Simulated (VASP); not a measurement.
# Zr3Au (Pm-3n) in VASP: further runs

Runs on Zr3Au. Level: PBE. Tasks: single point.

Program: VASP 6.6.1. These are calculated values, not measurements. Logs are shortened: lines on timing, memory, paths and dates and some standing lists are left out, and cuts for length are marked.

**1. The structure**

Symmetry: Pm-3n, No. 223, cubic system. The conventional cell has a = 5.508 Å, b = 5.508 Å, c = 5.508 Å, α = 90.00°, β = 90.00°, γ = 90.00°. Around Zr (site symmetry -4m2) lie 2 Zr at 2.75 Å and 4 Au at 3.08 Å. Au (site symmetry m-3) is surrounded by 12 Zr at 3.08 Å.

The cell comes from a database or a generator and needn't be the stable form of this composition.

**2. Single point, PBE**

INCAR reads:

```
SYSTEM = Zr3Au
  PREC = Accurate
  ENCUT = 520
  EDIFF = 1E-6
  ISMEAR = 0
  SIGMA = 0.1
  LREAL = .False.
  LASPH = .True.
  NELM = 100
  ALGO = Fast
  ISIF = 2
  LWAVE = .False.
  LCHARG = .False.
  GGA = PE
  NBANDS = 57
```

KPOINTS reads:

```
Automatic mesh
0
Gamma
  4 4 4
  0 0 0
```

POSCAR reads:

```
Zr3Au
1.0
    5.5080375700      0.0000000000      0.0000000000
    0.0000000000      5.5080375700      0.0000000000
    0.0000000000      0.0000000000      5.5080375700
Zr Au
6 2
Direct
    0.5000000000      0.2500000000      0.0000000000
    0.5000000000      0.7500000000      0.0000000000
    0.2500000000      0.0000000000      0.5000000000
    0.7500000000      0.0000000000      0.5000000000
    0.0000000000      0.5000000000      0.2500000000
    0.0000000000      0.5000000000      0.7500000000
    0.5000000000      0.5000000000      0.5000000000
    0.0000000000      0.0000000000      0.0000000000
```

Potentials or basis: VASP PAW PBE potentials, release 64 (Zr_sv, Au).

The run is started by

```console
$ cat potpaw_PBE.64/Zr_sv/POTCAR potpaw_PBE.64/Au/POTCAR > POTCAR
$ mpirun -np 1 vasp_std > vasp.out
```

OUTCAR:

```text
SYSTEM = Zr3Au
   PREC = Accurate
   ENCUT = 520
   EDIFF = 1E-6
   ISMEAR = 0
   LREAL = .False.
   LASPH = .True.
   NELM = 100
   ISIF = 2
   GGA = PE

 ion  position               nearest neighbor table
   1  0.500  0.250  0.000-   2 2.75   2 2.75   8 3.08   7 3.08   7 3.08   8 3.08   4 3.37   3 3.37
                             4 3.37   3 3.37   6 3.37   5 3.37   6 3.37   5 3.37
   2  0.500  0.750  0.000-   1 2.75   1 2.75   8 3.08   7 3.08   7 3.08   8 3.08   4 3.37   3 3.37
                             4 3.37   3 3.37   6 3.37   5 3.37   6 3.37   5 3.37
   3  0.250  0.000  0.500-   4 2.75   4 2.75   8 3.08   8 3.08   7 3.08   7 3.08   2 3.37   2 3.37
                             1 3.37   1 3.37   5 3.37   6 3.37   6 3.37   5 3.37
   4  0.750  0.000  0.500-   3 2.75   3 2.75   8 3.08   8 3.08   7 3.08   7 3.08   2 3.37   2 3.37
                             1 3.37   1 3.37   5 3.37   6 3.37   6 3.37   5 3.37
   5  0.000  0.500  0.250-   6 2.75   6 2.75   8 3.08   7 3.08   8 3.08   7 3.08   3 3.37   4 3.37
                             3 3.37   4 3.37   1 3.37   1 3.37   2 3.37   2 3.37
   6  0.000  0.500  0.750-   5 2.75   5 2.75   8 3.08   7 3.08   8 3.08   7 3.08   3 3.37   4 3.37
                             3 3.37   4 3.37   1 3.37   1 3.37   2 3.37   2 3.37
   7  0.500  0.500  0.500-   1 3.08   2 3.08   3 3.08   4 3.08   5 3.08   6 3.08   1 3.08   2 3.08
                             3 3.08   4 3.08   5 3.08   6 3.08
   8  0.000  0.000  0.000-   1 3.08   2 3.08   3 3.08   4 3.08   5 3.08   6 3.08   3 3.08   4 3.08
                             5 3.08   6 3.08   1 3.08   2 3.08

  LATTYP: Found a simple cubic cell.
 ALAT       =     5.5080375700

  Lattice vectors:

 A1 = (   5.5080375700,   0.0000000000,   0.0000000000)
 A2 = (   0.0000000000,   5.5080375700,   0.0000000000)
 A3 = (   0.0000000000,   0.0000000000,   5.5080375700)

Analysis of symmetry for initial positions (statically):
=====================================================================
 Subroutine PRICEL returns:
 Original cell was already a primitive cell.

 Routine SETGRP: Setting up the symmetry group for a
 simple cubic supercell.

 Subroutine GETGRP returns: Found 48 space group operations
 (whereof 24 operations were pure point group operations)
 out of a pool of 48 trial point group operations.

The static configuration has the point symmetry T_h .
 The point group associated with its full space group is O_h .

Analysis of symmetry for dynamics (positions and initial velocities):
=====================================================================
 Subroutine PRICEL returns:
 Original cell was already a primitive cell.

 Routine SETGRP: Setting up the symmetry group for a
 simple cubic supercell.

 Subroutine GETGRP returns: Found 48 space group operations
 (whereof 24 operations were pure point group operations)
 out of a pool of 48 trial point group operations.

The dynamic configuration has the point symmetry T_h .
 The point group associated with its full space group is O_h .

 Subroutine INISYM returns: Found 48 space group operations
 (whereof 24 operations are pure point group operations),
 and found     1 'primitive' translations

----------------------------------------------------------------------------------------

                                     Primitive cell

  volume of cell :     167.1055

  direct lattice vectors                    reciprocal lattice vectors
     5.508037570  0.000000000  0.000000000     0.181552865  0.000000000  0.000000000
     0.000000000  5.508037570  0.000000000     0.000000000  0.181552865  0.000000000
     0.000000000  0.000000000  5.508037570     0.000000000  0.000000000  0.181552865

  length of vectors
     5.508037570  5.508037570  5.508037570     0.181552865  0.181552865  0.181552865

  position of ions in fractional coordinates (direct lattice)
     0.500000000  0.250000000  0.000000000
     0.500000000  0.750000000  0.000000000
     0.250000000  0.000000000  0.500000000
     0.750000000  0.000000000  0.500000000
     0.000000000  0.500000000  0.250000000
     0.000000000  0.500000000  0.750000000
     0.500000000  0.500000000  0.500000000
     0.000000000  0.000000000  0.000000000

  ion indices of the primitive-cell ions
   primitive index   ion index
                 1           1
                 2           2
                 3           3
                 4           4
                 5           5
                 6           6
                 7           7
                 8           8

----------------------------------------------------------------------------------------

 KPOINTS: Automatic mesh

Automatic generation of k-mesh.
 Grid dimensions read from file:
 generate k-points for:    4    4    4

 Generating k-lattice:

  Cartesian coordinates                     Fractional coordinates (reciprocal lattice)
     0.045388216  0.000000000  0.000000000     0.250000000  0.000000000  0.000000000
     0.000000000  0.045388216  0.000000000     0.000000000  0.250000000  0.000000000
     0.000000000  0.000000000  0.045388216     0.000000000  0.000000000  0.250000000

  Length of vectors
     0.045388216  0.045388216  0.045388216

  Shift w.r.t. Gamma in fractional coordinates (k-lattice)
     0.000000000  0.000000000  0.000000000

 Subroutine IBZKPT returns following result:
 ===========================================

 Found     10 irreducible k-points:

 Following reciprocal coordinates:
            Coordinates               Weight
  0.000000  0.000000  0.000000      1.000000
  0.250000  0.000000  0.000000      6.000000
  0.500000  0.000000  0.000000      3.000000
  0.250000  0.250000  0.000000     12.000000
  0.500000  0.250000  0.000000     12.000000
  0.500000  0.500000  0.000000      3.000000
  0.250000  0.250000  0.250000      8.000000
  0.500000  0.250000  0.250000     12.000000
  0.500000  0.500000  0.250000      6.000000
  0.500000  0.500000  0.500000      1.000000
   k-points           NKPTS =     10   k-points in BZ     NKDIM =     10   number of bands    NBANDS=     57
   number of dos      NEDOS =    301   number of ions     NIONS =      8
   total plane-waves  NPLWV =  74088
   dimension x,y,z NGX =    42 NGY =   42 NGZ =   42
   dimension x,y,z NGXF=    84 NGYF=   84 NGZF=   84
   ions per type =               6   2
   NGX,Y,Z   is equivalent  to a cutoff of  12.68, 12.68, 12.68 a.u.
   NGXF,Y,Z  is equivalent  to a cutoff of  25.35, 25.35, 25.35 a.u.
 SYSTEM =  Zr3Au
   PREC   = accura    normal or accurate (medium, high low for compatibility)
   ISTART =      0    job   : 0-new  1-cont  2-samecut
   ICHARG =      2    charge: 1-file 2-atom 10-const
   ISPIN  =      1    spin polarized calculation?
   LNONCOLLINEAR =      F non collinear calculations
   LSORBIT =      F    spin-orbit coupling
   LASPH  =      T    aspherical Exc in radial PAW
   ENCUT  =  520.0 eV  38.22 Ry    6.18 a.u.  10.24 10.24 10.24*2*pi/ulx,y,z
   NELM   =    100;   NELMIN=  2; NELMDL= -5     # of ELM steps
   EDIFF  = 0.1E-05   stopping-criterion for ELM
   LREAL  =      F    real-space projection
[... 7 lines left out ...]
   TEBEG  =    0.0;   TEEND  =   0.0 temperature during run
   PSTRESS=    0.0 pullay stress
   NELECT =      94.0000    total number of electrons
   NUPDOWN=      -1.0000    fix difference up-down
   EMIN   =  10.00;   EMAX   =-10.00  energy-range for DOS
   EFERMI =   0.00;   METHOD = LEGACY
   ISMEAR =     0;   SIGMA  =   0.10  broadening in eV -4-tet -1-fermi 0-gaus
   EFERMI_NEDOS =   21; number of points for ismear=-14 and -15
   IALGO  =     68    algorithm
   IMIX   =      4    mixing-type and parameters
     AMIX     =   0.40;   BMIX     =  1.00
     AMIX_MAG =   1.60;   BMIX_MAG =  1.00
  volume/ion in A,a.u.               =      20.89       140.96
  Fermi-wavevector in a.u.,A,eV,Ry     =   1.351410  2.553795 24.848453  1.826310
  Thomas-Fermi vector in A             =   2.478834
   LORBIT       =      0    0 simple, 1 ext, 2 COOP (PROOUT), +10 PAW based schemes
   GGA     = PE    functional components
   LHFCALC =     F    Hartree Fock is set to
   AEXX    =    0.0000 exact exchange contribution
   IVDW    =     0    specifies the selected vdW correction
   LEPSILON=     F    determine dielectric tensor
   LRPA    =     F    only Hartree local field effects (RPA)
 non-spin polarized calculation
 RMM-DIIS sequential band-by-band and
 Gauss-broadening in eV      SIGMA  =   0.10
  energy-cutoff  :      520.00
  volume of cell :      167.11
 maximum number of plane-waves:      4632
 NGX is ok and might be reduce to    42
   NGX = 21   NGY = 21   NGZ = 21

 number of electron      94.0000010 magnetization

 Free energy of the ion-electron system (eV)
  ---------------------------------------------------
  ext. energy  EPLUGINS =         0.00000000
  ---------------------------------------------------
  free energy    TOTEN  =       -60.44306728 eV

  energy without entropy =      -60.39544845  energy(sigma->0) =      -60.41925787

 E-fermi :   9.3356     XC(G=0): -11.5882

 val. band max:        9.3295305858   @ k =   0.2500   0.2500   0.0000
 cond. band min:       9.3367275308   @ k =   0.5000   0.5000   0.0000
 fundamental gap:      0.0071969450
 Fermi energy:         9.3355720086

 k-point     1 :       0.0000    0.0000    0.0000
  band No.  band energies     occupation
      1     -39.2038      2.00000
      2     -39.1279      2.00000
      3     -39.1279      2.00000
      4     -38.9075      2.00000
      5     -38.9075      2.00000
      6     -38.9075      2.00000
[... 49 lines left out ...]
     56      12.7436      0.00000
     57      12.7527      0.00000

 k-point     2 :       0.2500    0.0000    0.0000
  band No.  band energies     occupation
      1     -39.1870      2.00000
      2     -39.1363      2.00000
      3     -39.1022      2.00000
      4     -38.9435      2.00000
      5     -38.9076      2.00000
      6     -38.9076      2.00000
[... 49 lines left out ...]
     56      12.7209      0.00000
     57      12.7753      0.00000
[... 418 lines left out ...]
     56      11.5961      0.00000
     57      11.6736      0.00000

 k-point    10 :       0.5000    0.5000    0.5000
  band No.  band energies     occupation
      1     -39.0323      2.00000
      2     -39.0323      2.00000
      3     -39.0323      2.00000
      4     -39.0323      2.00000
      5     -39.0323      2.00000
      6     -39.0323      2.00000
[... 49 lines left out ...]
     56      11.3512      0.00000
     57      11.3512      0.00000

------------------------ aborting loop because EDIFF is reached ----------------------------------------

  FORCE on cell =-STRESS in cart. coord.  units (eV):
  Direction    XX          YY          ZZ          XY          YZ          ZX
  --------------------------------------------------------------------------------------
  -------------------------------------------------------------------------------------
  Total        0.8969603      0.8969603      0.8969603      0.0000000     -0.0000000     -0.0000000
  in kB        8.5998947      8.5998947      8.5998947      0.0000000     -0.0000000     -0.0000000
  external PRESSURE =       8.5998947 kB  Pullay stress =       0.0000000 kB

 VOLUME and BASIS-vectors are now :
 -----------------------------------------------------------------------------
  energy-cutoff  :      520.00
  volume of cell :      167.11
      direct lattice vectors                 reciprocal lattice vectors
     5.508037570  0.000000000  0.000000000     0.181552865  0.000000000  0.000000000
     0.000000000  5.508037570  0.000000000     0.000000000  0.181552865  0.000000000
     0.000000000  0.000000000  5.508037570     0.000000000  0.000000000  0.181552865

 POSITION                                       TOTAL-FORCE (eV/Angst)
 -----------------------------------------------------------------------------------
      2.75402      1.37701      0.00000         0.000000      0.000000      0.000000
      2.75402      4.13103      0.00000         0.000000     -0.000000     -0.000000
      1.37701      0.00000      2.75402        -0.000000      0.000000      0.000000
      4.13103      0.00000      2.75402         0.000000     -0.000000     -0.000000
      0.00000      2.75402      1.37701        -0.000000      0.000000      0.000000
      0.00000      2.75402      4.13103         0.000000     -0.000000      0.000000
      2.75402      2.75402      2.75402         0.000000     -0.000000      0.000000
      0.00000      0.00000      0.00000         0.000000     -0.000000      0.000000
 -----------------------------------------------------------------------------------
    total drift:                                0.000000     -0.000000     -0.000000

  FREE ENERGIE OF THE ION-ELECTRON SYSTEM (eV)
  ---------------------------------------------------
  free  energy   TOTEN  =       -60.4430672792 eV

  energy  without entropy=      -60.3954484534  energy(sigma->0) =      -60.41925787
```

Run time: 2.7 min. Hardware: 1 thread of Intel Xeon Platinum 8488C (Sapphire Rapids), shared host; peak memory 0.3 GiB.

What came out:

```
Free energy            : -60.4431 eV
Pressure               : 0.9 GPa
Band gap on the k mesh : none (metal or under the smearing width)
```

**3. Single point, PBE**

This run uses another cell than the first one, of 21.05 Å³/atom, 1.008 times its volume.

INCAR reads:

```
  ALGO = Fast
  EDIFF = 1E-6
  ENCUT = 520
  GGA = PE
  ISIF = 2
  ISMEAR = 0
  LASPH = T
  LCHARG = F
  LREAL = F
  LWAVE = F
  NBANDS = 57
  NELM = 100
  PREC = Accurate
  SIGMA = 0.1
```

KPOINTS reads:

```
k-points
0
Gamma
  8 8 8
```

Edit POSCAR of step 2 so:

```diff
@@ -2,5 +2,5 @@
 1.0
-    5.5080375700      0.0000000000      0.0000000000
-    0.0000000000      5.5080375700      0.0000000000
-    0.0000000000      0.0000000000      5.5080375700
+    5.5223166968      0.0000000000      0.0000000000
+    0.0000000000      5.5223166968      0.0000000000
+    0.0000000000      0.0000000000      5.5223166968
 Zr Au
```

Potentials or basis: VASP PAW PBE potentials, release 64 (Zr_sv, Au).

The run is started by

```console
$ cat potpaw_PBE.64/Zr_sv/POTCAR potpaw_PBE.64/Au/POTCAR > POTCAR
$ mpirun -np 1 vasp_std > vasp.out
```

OUTCAR:

```text
EDIFF = 1E-6
   ENCUT = 520
   GGA = PE
   ISIF = 2
   ISMEAR = 0
   LASPH = T
   LREAL = F
   NELM = 100
   PREC = Accurate

 ion  position               nearest neighbor table
   1  0.500  0.250  0.000-   2 2.76   2 2.76   8 3.09   7 3.09   7 3.09   8 3.09   4 3.38   3 3.38
                             4 3.38   5 3.38   6 3.38   5 3.38   6 3.38   3 3.38
   2  0.500  0.750  0.000-   1 2.76   1 2.76   8 3.09   7 3.09   7 3.09   8 3.09   4 3.38   3 3.38
                             4 3.38   5 3.38   6 3.38   5 3.38   6 3.38   3 3.38
   3  0.250  0.000  0.500-   4 2.76   4 2.76   8 3.09   8 3.09   7 3.09   7 3.09   1 3.38   1 3.38
                             2 3.38   5 3.38   5 3.38   6 3.38   6 3.38   2 3.38
[... 1668 lines left out ...]
  external PRESSURE =      -0.5030675 kB  Pullay stress =       0.0000000 kB

 VOLUME and BASIS-vectors are now :
 -----------------------------------------------------------------------------
  energy-cutoff  :      520.00
  volume of cell :      168.41
      direct lattice vectors                 reciprocal lattice vectors
     5.522316697  0.000000000  0.000000000     0.181083421  0.000000000  0.000000000
     0.000000000  5.522316697  0.000000000     0.000000000  0.181083421  0.000000000
     0.000000000  0.000000000  5.522316697     0.000000000  0.000000000  0.181083421

 POSITION                                       TOTAL-FORCE (eV/Angst)
 -----------------------------------------------------------------------------------
      2.76116      1.38058      0.00000        -0.000000      0.000000      0.000000
      2.76116      4.14174      0.00000         0.000000     -0.000000      0.000000
      1.38058      0.00000      2.76116        -0.000000     -0.000000     -0.000000
      4.14174      0.00000      2.76116         0.000000      0.000000     -0.000000
      0.00000      2.76116      1.38058        -0.000000      0.000000      0.000000
      0.00000      2.76116      4.14174        -0.000000      0.000000     -0.000000
      2.76116      2.76116      2.76116        -0.000000      0.000000     -0.000000
      0.00000      0.00000      0.00000        -0.000000      0.000000     -0.000000
 -----------------------------------------------------------------------------------
    total drift:                                0.000000     -0.000000     -0.000000

  FREE ENERGIE OF THE ION-ELECTRON SYSTEM (eV)
  ---------------------------------------------------
  free  energy   TOTEN  =       -60.4662433406 eV

  energy  without entropy=      -60.4206766790  energy(sigma->0) =      -60.44346001
```

stdout:

```text
POSCAR found type information on POSCAR ZrAu
 POSCAR found :  2 types and       8 ions
 scaLAPACK will be used
 LDA part: xc-table for (Slater+PW92), standard interpolation
 POSCAR, INCAR and KPOINTS ok, starting setup
 FFT: planning ... GRIDC
 FFT: planning ... GRID_SOFT
 FFT: planning ... GRID
 WAVECAR not read
 entering main loop
WARNING in EDDRMM: call to ZHEGV failed, returncode =   6  3     13
WARNING in EDDRMM: call to ZHEGV failed, returncode =   6  3      9
WARNING in EDDRMM: call to ZHEGV failed, returncode =   8  4     48
WARNING in EDDRMM: call to ZHEGV failed, returncode =   8  4     19
WARNING in EDDRMM: call to ZHEGV failed, returncode =   8  4     24
WARNING in EDDRMM: call to ZHEGV failed, returncode =   8  4     23
WARNING in EDDRMM: call to ZHEGV failed, returncode =   8  4     24
WARNING in EDDRMM: call to ZHEGV failed, returncode =   8  4     24
WARNING in EDDRMM: call to ZHEGV failed, returncode =   6  3     13
WARNING in EDDRMM: call to ZHEGV failed, returncode =   6  3      8
[... 15 lines left out ...]
WARNING in EDDRMM: call to ZHEGV failed, returncode =   8  4     24
WARNING in EDDRMM: call to ZHEGV failed, returncode =   6  3      9
WARNING in EDDRMM: call to ZHEGV failed, returncode =   6  3     16
WARNING in EDDRMM: call to ZHEGV failed, returncode =   8  4     14
WARNING in EDDRMM: call to ZHEGV failed, returncode =   8  4     14
WARNING in EDDRMM: call to ZHEGV failed, returncode =   8  4     15
WARNING in EDDRMM: call to ZHEGV failed, returncode =   8  4     13
WARNING in EDDRMM: call to ZHEGV failed, returncode =   6  3     13
WARNING in EDDRMM: call to ZHEGV failed, returncode =   6  3     47
WARNING in EDDRMM: call to ZHEGV failed, returncode =   8  4     12
```

It took 9.4 min on 1 thread of Intel Xeon Platinum 8488C (Sapphire Rapids), shared host; peak memory 0.42 GiB.

What came out:

```yaml
Free_energy: -60.4662 eV
Pressure: -0.1 GPa
Band_gap_on_the_k_mesh: none (metal or under the smearing width)
```

Levels at points of the mesh, in eV from the Fermi level:
```csv
k point,band 45,band 46,band 47,band 48,band 49,band 50
"(0.00, 0.00, 0.00)",-1.13,-0.58,-0.58,-0.58,-0.49,0.96
"(0.50, 0.00, 0.00)",0.16,0.16,0.21,0.21,0.47,0.47
"(0.50, 0.50, 0.00)",-0.47,-0.47,-0.06,0.03,1.06,1.06
"(0.50, 0.50, 0.50)",-0.17,-0.17,-0.17,-0.17,1.59,1.59
```

Spin-orbit coupling is left out, which matters for the levels of Au.
